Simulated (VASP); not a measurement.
**Cr2HgS4: magnetic orders**

Aim: compare collinear orders of Cr2HgS4. The start is a computed cell from the Materials Project.

Calculated with VASP 6.6.1; PBE, DFT+U (Cr d 3.5 eV), spin-polarised, from parallel moments; plane waves and PAW (Cr_pv, Hg, S), in the first sound run; inputs show where later runs differ.

Report form: the programs' logs are mostly left out.

**1. The structure**

Symmetry: Fd-3m, No. 227, cubic system. The conventional cell has a = 10.300 Å, b = 10.300 Å, c = 10.300 Å, α = 90.00°, β = 90.00°, γ = 90.00°. Nearest to Cr lie 6 S at 2.42 Å. Nearest to Hg lie 4 S at 2.51 Å. Nearest to S lie 3 Cr at 2.42 Å and 1 Hg at 2.51 Å. Farther neighbours and most contacts between anions are not listed.

Coordinates:

```xyz
14
Lattice="0.0000 5.1502 5.1502 5.1502 0.0000 5.1502 5.1502 5.1502 0.0000" Properties=species:S:1:pos:R:3 pbc="T T T"
Cr    1.2876    1.2876    1.2876
Cr    1.2876    3.8627    3.8627
Cr    3.8627    3.8627    1.2876
Cr    3.8627    1.2876    3.8627
Hg    5.1502    5.1502    5.1502
Hg    7.7254    7.7254    7.7254
S     6.2738    9.1770    6.2738
S     6.6018    6.6018    3.6986
S     3.6986    3.6986    3.6986
S     3.6986    6.6018    6.6018
S     9.1770    9.1770    9.1770
S     9.1770    6.2738    6.2738
S     6.6018    3.6986    6.6018
S     6.2738    6.2738    9.1770
```

**2. Magnetic order, start order ferro**

Each run starts from other signs of the moments at the same geometry and cutoff; gentle mixing helps it keep them. Any wave vector in a name is a fraction of the reciprocal vectors of the first cell as typed.

Contents of INCAR:

```
SYSTEM = Cr2HgS4
PREC = Normal
ENCUT = 350
EDIFF = 1E-06
NELM = 150
ISMEAR = -1
SIGMA = 0.1
LREAL = .FALSE.
ALGO = Normal
GGA = PE
NBANDS = 77
ISPIN = 2
MAGMOM = 3 3 3 3 0 0 0 0 0 0 0 0 0 0
LDAU = .TRUE.
LDAUTYPE = 2
LDAUL = 2 -1 -1
LDAUU = 3.5 0 0
LDAUJ = 0 0 0
LDAUPRINT = 1
LASPH = .TRUE.
LMAXMIX = 4
LORBIT = 11
LWAVE = .FALSE.
LCHARG = .TRUE.
KPAR = 4
AMIX = 0.2
BMIX = 1E-04
AMIX_MAG = 0.8
BMIX_MAG = 1E-04
```

Contents of POSCAR:

```
Cr2HgS4
1.0
    0.0000000000      5.1502455600      5.1502455600
    5.1502455600      0.0000000000      5.1502455600
    5.1502455600      5.1502455600      0.0000000000
Cr Hg S
4 2 8
Direct
    0.1250000000      0.1250000000      0.1250000000
    0.6250000000      0.1250000000      0.1250000000
    0.1250000000      0.1250000000      0.6250000000
    0.1250000000      0.6250000000      0.1250000000
    0.5000000000      0.5000000000      0.5000000000
    0.7500000000      0.7500000000      0.7500000000
    0.8909255100      0.3272234700      0.8909255100
    0.3590744900      0.3590744900      0.9227765300
    0.3590744900      0.3590744900      0.3590744900
    0.9227765300      0.3590744900      0.3590744900
    0.8909255100      0.8909255100      0.8909255100
    0.3272234700      0.8909255100      0.8909255100
    0.3590744900      0.9227765300      0.3590744900
    0.8909255100      0.8909255100      0.3272234700
```

Contents of KPOINTS:

```
Automatic mesh
0
Gamma
6 6 6
0 0 0
```

Potentials, in the order of the species: Cr_pv, Hg and S (PBE family, release 64).

On the command line:

```bash
mpirun -np 4 vasp_std
```

Run time: 1.7 min. Hardware: 4 MPI ranks of Intel Xeon 6975P-C (Granite Rapids), shared host; peak memory 1.7 GiB.

The magnetic state follows from one typed start and may not be the lowest. The gap is read on the k-mesh alone, so it is an upper bound where the band edges lie off the mesh.

Numbers from this step:

| Item | Value |
| --- | --- |
| electronic cycles | 18 |
| electrons | 120 |
| free energy (TOTEN) | -70.9441 eV |
| energy at zero smearing | -70.9425 eV |
| Fermi energy | 4.874 eV |
| moment of the cell, from the last line of the log | 11.99 μB |
| metallic | no |
| gap on the k-mesh | 0.3589 eV |
| least direct gap on the k-mesh | 0.3589 eV |

Spin moment in the PAW sphere by atom:

```tsv
atom	spin moment in the PAW sphere (μB)
Cr1	3.14
Cr2	3.14
Cr3	3.14
Cr4	3.14
Hg5	0.01
Hg6	0.01
S7	-0.12
S8	-0.12
S9	-0.12
S10	-0.12
S11	-0.12
S12	-0.12
S13	-0.12
S14	-0.12
```

Force by atom:

```tsv
atom	x (eV/Å)	y (eV/Å)	z (eV/Å)	size
Cr1	0.000	0.000	0.000	0.000
Cr2	0.000	0.000	0.000	0.000
Cr3	0.000	0.000	0.000	0.000
Cr4	0.000	0.000	0.000	0.000
Hg5	0.000	0.000	0.000	0.000
Hg6	0.000	0.000	0.000	0.000
S7	0.099	-0.099	0.099	0.172
S8	-0.099	-0.099	0.099	0.172
S9	0.099	0.099	0.099	0.172
S10	0.099	-0.099	-0.099	0.172
S11	-0.099	-0.099	-0.099	0.172
S12	-0.099	0.099	0.099	0.172
S13	-0.099	0.099	-0.099	0.172
S14	0.099	0.099	-0.099	0.172
```

Spin density in the ac plane at fractional y = 0.327, with atoms of S within 0.2 Å of it.

Ten even steps from '0' (-0.049 e/Å³) to '9' (0.073 e/Å³), each cell a mean:
```
46653112124665420012
24554213212455421331
02444322212344320130
02334333333334331010
22333333333333333222
44333333444333333344
65544334444443334455
88654333444444333456
89854333444444333346
68854223344444433224
45653212334444433112
13443112233444433221
01343103223334333232
00233200112333333211
11234321122333333321
33334433334444334443
55443334455554333455
87643223468865333456
89753101358985422246
68853100146886420024
```
Columns run along a (7.3 Å), rows up along c (7.3 Å). Atoms in or near the plane, at fractional coordinates: S at (0.89, 0.89), S at (0.36, 0.92), S at (0.36, 0.36), S at (0.92, 0.36).

Valence density in the ac plane at fractional y = 0.327, with atoms of S within 0.2 Å of it. It is the smooth field of the valence electrons, not physical close to the nuclei.

Ten even steps from '0' (0.0 e/Å³) to '9' (1.1 e/Å³), each cell a mean:
```
21014984983101389897
51002694695100269339
72000268995200138638
73100025774100014899
62100001332100001368
32000000121100000123
11000000122110000001
11000000123321000000
11111211124531111211
11123554223432124553
41124898632222237998
83114996862111137969
95212683684100015844
96211378995100002698
85210136985200000269
53210012443100000024
22111111122100000001
11112222111100011000
11123565311111223211
11125899841111367752
```
Columns run along a (7.3 Å), rows up along c (7.3 Å). Atoms in or near the plane, at fractional coordinates: S at (0.89, 0.89), S at (0.36, 0.92), S at (0.36, 0.36), S at (0.92, 0.36).

The largest moment at the end is 3.14 μB, and the moments of the cell sum to 11.99 μB.

**3. Magnetic order, start order antiferro**

This step: PBE, DFT+U (Cr d 3.5 eV), spin-polarised, from moments of both signs; plane waves and PAW (Cr_pv, Hg, S) (VASP 6.6.1).

INCAR: that of step 2 with these lines changed.

```diff
@@ -12,3 +12,3 @@
 ISPIN = 2
-MAGMOM = 3 3 3 3 0 0 0 0 0 0 0 0 0 0
+MAGMOM = 3 3 -3 -3 0 0 0 0 0 0 0 0 0 0
 LDAU = .TRUE.
```

POSCAR is that of step 2.

KPOINTS is that of step 2.

On the command line:

```bash
mpirun -np 4 vasp_std
```

Run time: 2.5 min. Hardware: 4 MPI ranks; peak memory 2.3 GiB.

This step gave:

| Item | Value |
| --- | --- |
| free energy (TOTEN) | -70.7254 eV |
| energy at zero smearing | -70.7248 eV |
| Fermi energy | 5.004 eV |
| gap on the k-mesh | 1.112 eV |
| least direct gap on the k-mesh | 1.176 eV |

Spin moment in the PAW sphere by atom:

```tsv
atom	spin moment in the PAW sphere (μB)
Cr1	3.06
Cr2	3.06
Cr3	-3.06
Cr4	-3.06
Hg5	0.00
Hg6	0.00
S7	-0.04
S8	-0.04
S9	0.04
S10	0.04
S11	0.04
S12	0.04
S13	-0.04
S14	-0.04
```

Force by atom:

```tsv
atom	x (eV/Å)	y (eV/Å)	z (eV/Å)	size
Cr1	0.000	0.000	0.000	0.000
Cr2	0.000	0.000	0.000	0.000
Cr3	0.000	0.000	0.000	0.000
Cr4	0.000	0.000	0.000	0.000
Hg5	0.000	0.000	0.000	0.000
Hg6	0.000	0.000	0.000	0.000
S7	0.156	-0.128	0.128	0.239
S8	-0.156	-0.128	0.128	0.239
S9	0.156	0.128	0.128	0.239
S10	0.156	-0.128	-0.128	0.239
S11	-0.156	-0.128	-0.128	0.239
S12	-0.156	0.128	0.128	0.239
S13	-0.156	0.128	-0.128	0.239
S14	0.156	0.128	-0.128	0.239
```

Spin density in the ac plane at fractional y = 0.327, with atoms of S within 0.2 Å of it.

Ten even steps from '0' (-0.073 e/Å³) to '9' (0.072 e/Å³), each cell a mean:
```
56764223224676433433
35554224323555421431
24554435643455432463
44455445664445444587
64444445555544444567
54444445555554444455
33444455555555544443
11234455544445554432
10134555544445555543
21134555554444555554
53345676655445556776
75446776655555555677
76555774344555554435
46555563113445544311
24554554223445554431
44544444444555555544
66554445566655555556
88655445578876555567
99865444568986544556
78864333356886544445
```
Columns run along a (7.3 Å), rows up along c (7.3 Å). Atoms in or near the plane, at fractional coordinates: S at (0.89, 0.89), S at (0.36, 0.92), S at (0.36, 0.36), S at (0.92, 0.36).

Valence density in the ac plane at fractional y = 0.327, with atoms of S within 0.2 Å of it. It is the smooth field of the valence electrons, not physical close to the nuclei.

Ten even steps from '0' (0.0 e/Å³) to '9' (1.1 e/Å³), each cell a mean:
```
21014984983101389897
51002694695100269339
72000268995200138638
73100025774100014899
62100001332100001368
32000000121100000123
11000000122110000001
11000000123321000000
11111211124531111211
11123554223432124553
41124898632222237998
83114996862111137969
95212683684100015844
96211378995100002698
85210136985200000269
53210012443100000024
22111111122100000001
11112222111100011000
11123565311111223211
11125899841111367752
```
Columns run along a (7.3 Å), rows up along c (7.3 Å). Atoms in or near the plane, at fractional coordinates: S at (0.89, 0.89), S at (0.36, 0.92), S at (0.36, 0.36), S at (0.92, 0.36).

The largest moment at the end is 3.06 μB, and the moments of the cell sum to 0.00 μB.

**4. Magnetic order, start order ferri**

INCAR: that of step 3 with these lines changed.

```diff
@@ -12,3 +12,3 @@
 ISPIN = 2
-MAGMOM = 3 3 -3 -3 0 0 0 0 0 0 0 0 0 0
+MAGMOM = 3 3 3 -3 0 0 0 0 0 0 0 0 0 0
 LDAU = .TRUE.
@@ -23,3 +23,3 @@
 LWAVE = .FALSE.
-LCHARG = .TRUE.
+LCHARG = .FALSE.
 KPAR = 4
```

POSCAR is that of step 3.

KPOINTS is that of step 3.

On the command line:

```bash
mpirun -np 4 vasp_std
```

The job ended after 2.4 min (4 MPI ranks; peak memory 2.4 GiB).

Spin moment in the PAW sphere by atom:

```tsv
atom	spin moment in the PAW sphere (μB)
Cr1	3.10
Cr2	3.10
Cr3	3.10
Cr4	-3.02
Hg5	0.00
Hg6	0.00
S7	-0.12
S8	-0.04
S9	-0.04
S10	-0.04
S11	-0.04
S12	-0.04
S13	-0.12
S14	-0.04
```

The largest moment at the end is 3.10 μB, and the moments of the cell sum to 6.00 μB.

**5. Summary**

This step: collinear magnetic orders, PBE, DFT+U (Cr d 3.5 eV); plane waves and PAW (VASP 6.6.1).

This step runs nothing: it gathers the runs above.

This step gave:

```
mean moment in the lowest run : 3.141 μB
```

Orders, by row:

```tsv
order	signs	energy above the lowest (meV/magnetic atom)	total moment (μB)	mean moment on carriers (μB)	gap on the mesh (eV)	signs at the end, of the atoms given a moment
ferro	++++	0	11.99	3.141	0.3589	++++
antiferro	++--	54.41	0	3.064	1.113	++--
ferri	+++-	40.83	6	3.083	0.7823	+++-
```

**6. Results**

```
lowest order                  : fm
mean moment in the lowest run : 3.14 μB
```

**Reading.** The lowest run started as ferro and holds 3.14 μB on average over the atoms that were given a moment; the next state, from ferri, lies 40.8 meV a magnetic atom higher. It ends with the signs ++++ and a net moment of 11.99 μB a cell: all moments parallel. The cell was not relaxed for each state; their pressures run from 3.5 to 3.6 GPa, which can move the order. Only these collinear orders were tried, and their comparison leaves spin-orbit coupling out.

[Lines on the potential files, build, host, timing and source positions are cut from VASP's logs without a mark.]

[Logs are printed without paths, hosts, clocks, repeated set-up lines and the standing remarks that a program may print on its own settings, such as how far it seeks lower states.]

[Hosts, paths, dates, database ids (printed as entryN), source tags and the programs' standing remarks are cut or masked in the printed files.]

[Runs that stopped without an error message from VASP are left out.]

[In band tables of VASP the shares of atoms and orbitals are scaled to a sum of 1 inside the atoms' spheres.]
